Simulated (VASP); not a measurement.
# MoPd3 in VASP: work function with PBE

Aim: the work function of MoPd3 with PBE.

All numbers are computed with VASP 6.6.1; they aren't measurements. Logs are shortened: lines on timing, memory, paths and dates and some standing lists are left out, and cuts for length are marked.

## (1) The cell of the first run

The cell holds a slab with vacuum, 8 atoms: a = 2.796 Å, b = 2.796 Å, c = 30.868 Å, α = 90.00°, β = 90.00°, γ = 120.00°.

## (2) Work function, PBE (the (0 0 1) slab of MoPd4, cut from the database cell, not relaxed)

Input file INCAR:

```
SYSTEM = MoPd3
  PREC = Accurate
  ENCUT = 520
  EDIFF = 1E-6
  ISMEAR = 0
  SIGMA = 0.05
  LREAL = .False.
  LASPH = .True.
  NELM = 100
  ALGO = Normal
  ISIF = 2
  LWAVE = .False.
  LCHARG = .True.
  LDIPOL = .True.
  IDIPOL = 3
  DIPOL = 0.5 0.5 0.500
  GGA = PE
  LELF = .True.
  LVHAR = .True.
  LVACPOTAV = .True.
```

Input file KPOINTS:

```
Automatic mesh
0
Gamma
  11 11 1
  0 0 0
```

Input file POSCAR:

```
MoPd3
1.0
    2.7958562758      0.0000000000      0.0000000000
   -1.3979281379      2.4212825602      0.0000000000
    0.0000000000      0.0000000000     30.8679112449
Pd Mo
6 2
Direct
    0.3333333333      0.6666666667      0.2429707647
    0.0000000000      0.0000000000      0.3870235846
    0.3333333334      0.6666666667      0.4625543181
    0.6666666667      0.3333333333      0.5374456819
    0.0000000000      0.0000000000      0.6129764154
    0.6666666667      0.3333333333      0.7570292353
    0.6666666667      0.3333333333      0.3149971747
    0.3333333334      0.6666666667      0.6850028253
```

Potentials or basis: VASP PAW PBE potentials, release 64 (Pd, Mo_sv).

Run with:

```sh
$ cat potpaw_PBE.64/Pd/POTCAR potpaw_PBE.64/Mo_sv/POTCAR > POTCAR
$ mpirun -np 1 vasp_std > vasp.out
```

OUTCAR:

```text
SYSTEM = MoPd3
   PREC = Accurate
   ENCUT = 520
   EDIFF = 1E-6
   ISMEAR = 0
   LREAL = .False.
   LASPH = .True.
   NELM = 100
   ISIF = 2
   GGA = PE

 ion  position               nearest neighbor table
   1  0.333  0.667  0.243-   7 2.75   7 2.75   7 2.75
   2  0.000  0.000  0.387-   7 2.75   7 2.75   7 2.75   3 2.84   3 2.84   3 2.84
   3  0.333  0.667  0.463-   4 2.82   4 2.82   4 2.82   2 2.84   2 2.84   2 2.84
   4  0.667  0.333  0.537-   3 2.82   3 2.82   3 2.82   5 2.84   5 2.84   5 2.84
   5  0.000  0.000  0.613-   8 2.75   8 2.75   8 2.75   4 2.84   4 2.84   4 2.84
   6  0.667  0.333  0.757-   8 2.75   8 2.75   8 2.75
   7  0.667  0.333  0.315-   2 2.75   2 2.75   2 2.75   1 2.75   1 2.75   1 2.75
   8  0.333  0.667  0.685-   5 2.75   5 2.75   5 2.75   6 2.75   6 2.75   6 2.75

  LATTYP: Found a hexagonal cell.
 ALAT       =     2.7958562758
 C/A-ratio  =    11.0405930062

  Lattice vectors:

 A1 = (   2.7958562758,   0.0000000000,   0.0000000000)
 A2 = (  -1.3979281379,   2.4212825602,   0.0000000000)
 A3 = (   0.0000000000,   0.0000000000,  30.8679112449)

Analysis of symmetry for initial positions (statically):
=====================================================================
 Subroutine PRICEL returns:
 Original cell was already a primitive cell.

 Routine SETGRP: Setting up the symmetry group for a
 hexagonal supercell.

 Subroutine GETGRP returns: Found 12 space group operations
 (whereof 12 operations were pure point group operations)
 out of a pool of 24 trial point group operations.

The static configuration has the point symmetry D_3d.

Analysis of symmetry for dynamics (positions and initial velocities):
=====================================================================
 Subroutine PRICEL returns:
 Original cell was already a primitive cell.

 Routine SETGRP: Setting up the symmetry group for a
 hexagonal supercell.

 Subroutine GETGRP returns: Found 12 space group operations
 (whereof 12 operations were pure point group operations)
 out of a pool of 24 trial point group operations.

The dynamic configuration has the point symmetry D_3d.

 Subroutine INISYM returns: Found 12 space group operations
 (whereof 12 operations are pure point group operations),
 and found     1 'primitive' translations

----------------------------------------------------------------------------------------

                                     Primitive cell

  volume of cell :     208.9621

  direct lattice vectors                    reciprocal lattice vectors
     2.795856276  0.000000000  0.000000000     0.357672177  0.206502128  0.000000000
    -1.397928138  2.421282560  0.000000000     0.000000000  0.413004255  0.000000000
     0.000000000  0.000000000 30.867911245     0.000000000  0.000000000  0.032396102

  length of vectors
     2.795856276  2.795856276 30.867911245     0.413004255  0.413004255  0.032396102

  position of ions in fractional coordinates (direct lattice)
     0.333333333  0.666666667  0.242970765
     0.000000000  0.000000000  0.387023585
     0.333333333  0.666666667  0.462554318
     0.666666667  0.333333333  0.537445682
     0.000000000  0.000000000  0.612976415
     0.666666667  0.333333333  0.757029235
     0.666666667  0.333333333  0.314997175
     0.333333333  0.666666667  0.685002825

  ion indices of the primitive-cell ions
   primitive index   ion index
                 1           1
                 2           2
                 3           3
                 4           4
                 5           5
                 6           6
                 7           7
                 8           8

----------------------------------------------------------------------------------------

 KPOINTS: Automatic mesh

Automatic generation of k-mesh.
 Grid dimensions read from file:
 generate k-points for:   11   11    1

 Generating k-lattice:

  Cartesian coordinates                     Fractional coordinates (reciprocal lattice)
     0.032515652  0.018772921  0.000000000     0.090909091  0.000000000  0.000000000
     0.000000000  0.037545841  0.000000000     0.000000000  0.090909091  0.000000000
     0.000000000  0.000000000  0.032396102     0.000000000  0.000000000  1.000000000

  Length of vectors
     0.037545841  0.037545841  0.032396102

  Shift w.r.t. Gamma in fractional coordinates (k-lattice)
     0.000000000  0.000000000  0.000000000

 Subroutine IBZKPT returns following result:
 ===========================================

 Found     16 irreducible k-points:

 Following reciprocal coordinates:
            Coordinates               Weight
  0.000000  0.000000  0.000000      1.000000
  0.090909  0.000000  0.000000      6.000000
  0.181818  0.000000  0.000000      6.000000
  0.272727  0.000000  0.000000      6.000000
  0.363636  0.000000  0.000000      6.000000
  0.454545  0.000000  0.000000      6.000000
[... 8 lines left out ...]
  0.272727  0.272727  0.000000      6.000000
  0.363636  0.272727  0.000000      6.000000
   k-points           NKPTS =     16   k-points in BZ     NKDIM =     16   number of bands    NBANDS=     52
   number of dos      NEDOS =    301   number of ions     NIONS =      8
   total plane-waves  NPLWV = 138240
   dimension x,y,z NGX =    24 NGY =   24 NGZ =  240
   dimension x,y,z NGXF=    48 NGYF=   48 NGZF=  480
   ions per type =               6   2
   NGX,Y,Z   is equivalent  to a cutoff of  14.27, 14.27, 12.93 a.u.
   NGXF,Y,Z  is equivalent  to a cutoff of  28.54, 28.54, 25.85 a.u.
 SYSTEM =  MoPd3
   PREC   = accura    normal or accurate (medium, high low for compatibility)
   ISTART =      0    job   : 0-new  1-cont  2-samecut
   ICHARG =      2    charge: 1-file 2-atom 10-const
   ISPIN  =      1    spin polarized calculation?
   LNONCOLLINEAR =      F non collinear calculations
   LSORBIT =      F    spin-orbit coupling
   LASPH  =      T    aspherical Exc in radial PAW
   ENCUT  =  520.0 eV  38.22 Ry    6.18 a.u.   5.20  5.20 57.39*2*pi/ulx,y,z
   NELM   =    100;   NELMIN=  2; NELMDL= -5     # of ELM steps
   EDIFF  = 0.1E-05   stopping-criterion for ELM
   LREAL  =      F    real-space projection
   EDIFFG = 0.1E-04   stopping-criterion for IOM
   NSW    =      0    number of steps for IOM
   IBRION =     -1    ionic relax: 0-MD 1-quasi-New 2-CG
   NFREE  =      0    steps in history (QN), initial steepest desc. (CG)
   ISIF   =      2    stress and relaxation
   ISYM   =      2    0-nonsym 1-usesym 2-fastsym
   POTIM  = 0.5000    time-step for ionic-motion
   TEBEG  =    0.0;   TEEND  =   0.0 temperature during run
   PSTRESS=    0.0 pullay stress
   NELECT =      88.0000    total number of electrons
   NUPDOWN=      -1.0000    fix difference up-down
   EMIN   =  10.00;   EMAX   =-10.00  energy-range for DOS
   EFERMI =   0.00;   METHOD = LEGACY
   ISMEAR =     0;   SIGMA  =   0.05  broadening in eV -4-tet -1-fermi 0-gaus
   EFERMI_NEDOS =   21; number of points for ismear=-14 and -15
   IALGO  =     38    algorithm
   IMIX   =      4    mixing-type and parameters
     AMIX     =   0.40;   BMIX     =  1.00
     AMIX_MAG =   1.60;   BMIX_MAG =  1.00
  volume/ion in A,a.u.               =      26.12       176.27
  Fermi-wavevector in a.u.,A,eV,Ry     =   1.227100  2.318882 20.487296  1.505774
  Thomas-Fermi vector in A             =   2.362076
   LORBIT       =      0    0 simple, 1 ext, 2 COOP (PROOUT), +10 PAW based schemes
   GGA     = PE    functional components
   LHFCALC =     F    Hartree Fock is set to
   AEXX    =    0.0000 exact exchange contribution
   IVDW    =     0    specifies the selected vdW correction
   LEPSILON=     F    determine dielectric tensor
   LRPA    =     F    only Hartree local field effects (RPA)
 non-spin polarized calculation
 Gauss-broadening in eV      SIGMA  =   0.05
  energy-cutoff  :      520.00
  volume of cell :      208.96
 maximum number of plane-waves:      5665
 NGX is ok and might be reduce to    24
   NGX = 11   NGY = 11   NGZ =115

 dipolmoment           0.000000      0.000000     -0.000000 electrons x Angstroem

 number of electron      88.0000015 magnetization

 dipolmoment           0.000000      0.000000      0.000000 electrons x Angstroem

 Free energy of the ion-electron system (eV)
  ---------------------------------------------------
  ext. energy  EPLUGINS =         0.00000000
  ---------------------------------------------------
  free energy    TOTEN  =       -52.54283981 eV

  energy without entropy =      -52.52299259  energy(sigma->0) =      -52.53291620

 E-fermi :   4.2772     XC(G=0):  -8.2433

 val. band max:        4.2768372110   @ k =   0.3636   0.1818   0.0000
 cond. band min:       4.2879294179   @ k =   0.2727   0.0909   0.0000
 fundamental gap:      0.0110922068
 Fermi energy:         4.2771981583

 k-point     1 :       0.0000    0.0000    0.0000
  band No.  band energies     occupation
      1     -56.9272      2.00000
      2     -56.9272      2.00000
      3     -31.1284      2.00000
      4     -31.1284      2.00000
      5     -30.3310      2.00000
      6     -30.3310      2.00000
[... 44 lines left out ...]
     51       4.1345      1.99995
     52       4.9132      0.00000

 k-point     2 :       0.0909    0.0000    0.0000
  band No.  band energies     occupation
      1     -56.9140      2.00000
      2     -56.9140      2.00000
      3     -31.1152      2.00000
      4     -31.1152      2.00000
      5     -30.4219      2.00000
      6     -30.4219      2.00000
[... 44 lines left out ...]
     51       4.8435      0.00000
     52       4.8977      0.00000
[... 713 lines left out ...]
     51       8.8144      0.00000
     52       8.8794      0.00000

 k-point    16 :       0.3636    0.2727    0.0000
  band No.  band energies     occupation
      1     -56.7394      2.00000
      2     -56.7394      2.00000
      3     -31.1942      2.00000
      4     -31.1942      2.00000
      5     -30.9833      2.00000
      6     -30.9833      2.00000
[... 44 lines left out ...]
     51       9.8930      0.00000
     52      10.2469      0.00000

------------------------ aborting loop because EDIFF is reached ----------------------------------------

  FORCE on cell =-STRESS in cart. coord.  units (eV):
  Direction    XX          YY          ZZ          XY          YZ          ZX
  --------------------------------------------------------------------------------------
  -------------------------------------------------------------------------------------
  Total       -1.8927945     -1.8927945     -1.6196121      0.0000000      0.0000000      0.0000000
  in kB      -14.5126424    -14.5126424    -12.4180683      0.0000000      0.0000000      0.0000000
  external PRESSURE =     -13.8144511 kB  Pullay stress =       0.0000000 kB

 VOLUME and BASIS-vectors are now :
 -----------------------------------------------------------------------------
  energy-cutoff  :      520.00
  volume of cell :      208.96
      direct lattice vectors                 reciprocal lattice vectors
     2.795856276  0.000000000  0.000000000     0.357672177  0.206502128  0.000000000
    -1.397928138  2.421282560  0.000000000     0.000000000  0.413004255  0.000000000
     0.000000000  0.000000000 30.867911245     0.000000000  0.000000000  0.032396102

 POSITION                                       TOTAL-FORCE (eV/Angst)
 -----------------------------------------------------------------------------------
     -0.00000      1.61419      7.50000         0.000000      0.000000      0.104418
      0.00000      0.00000     11.94661        -0.000000      0.000000     -0.122740
      0.00000      1.61419     14.27809        -0.000000      0.000000     -0.051077
      1.39793      0.80709     16.58983        -0.000000     -0.000000      0.051077
      0.00000      0.00000     18.92130        -0.000000      0.000000      0.122740
      1.39793      0.80709     23.36791         0.000000     -0.000000     -0.104418
      1.39793      0.80709      9.72330        -0.000000      0.000000      0.077691
      0.00000      1.61419     21.14461         0.000000     -0.000000     -0.077691
 -----------------------------------------------------------------------------------
    total drift:                               -0.000001     -0.000000      0.000000

  FREE ENERGIE OF THE ION-ELECTRON SYSTEM (eV)
  ---------------------------------------------------
  free  energy   TOTEN  =       -52.5428398107 eV

  energy  without entropy=      -52.5229925932  energy(sigma->0) =      -52.53291620

 vacuum level on the upper side and lower side of the slab         8.607         8.607
```

It took 4.7 min on 1 thread of Intel Xeon 6975P-C (Granite Rapids), shared host; peak memory 0.43 GiB.

Results:

| Property | Result |
| --- | --- |
| Free energy | -52.5428 eV |
| Largest force | 0.123 eV/Å |
| Band gap on the k mesh | none (metal or under the smearing width) |
| Work function of the upper face | 4.33 eV |
| Work function of the lower face | 4.33 eV |

Forces in eV/Å, atoms in the order of the input:
```
Pd   0.000  0.000  0.104
Pd   0.000  0.000 -0.123
Pd   0.000  0.000 -0.051
Pd   0.000  0.000  0.051
Pd   0.000  0.000  0.123
Pd   0.000  0.000 -0.104
Mo   0.000  0.000  0.078
Mo   0.000  0.000 -0.078
```

Levels at points of the mesh, in eV from the Fermi level:
```tsv
k point	band 43	band 44	band 45	band 46	band 47	band 48
(0.00, 0.00, 0.00)	-0.97	-0.97	-0.39	-0.39	-0.20	-0.20
```
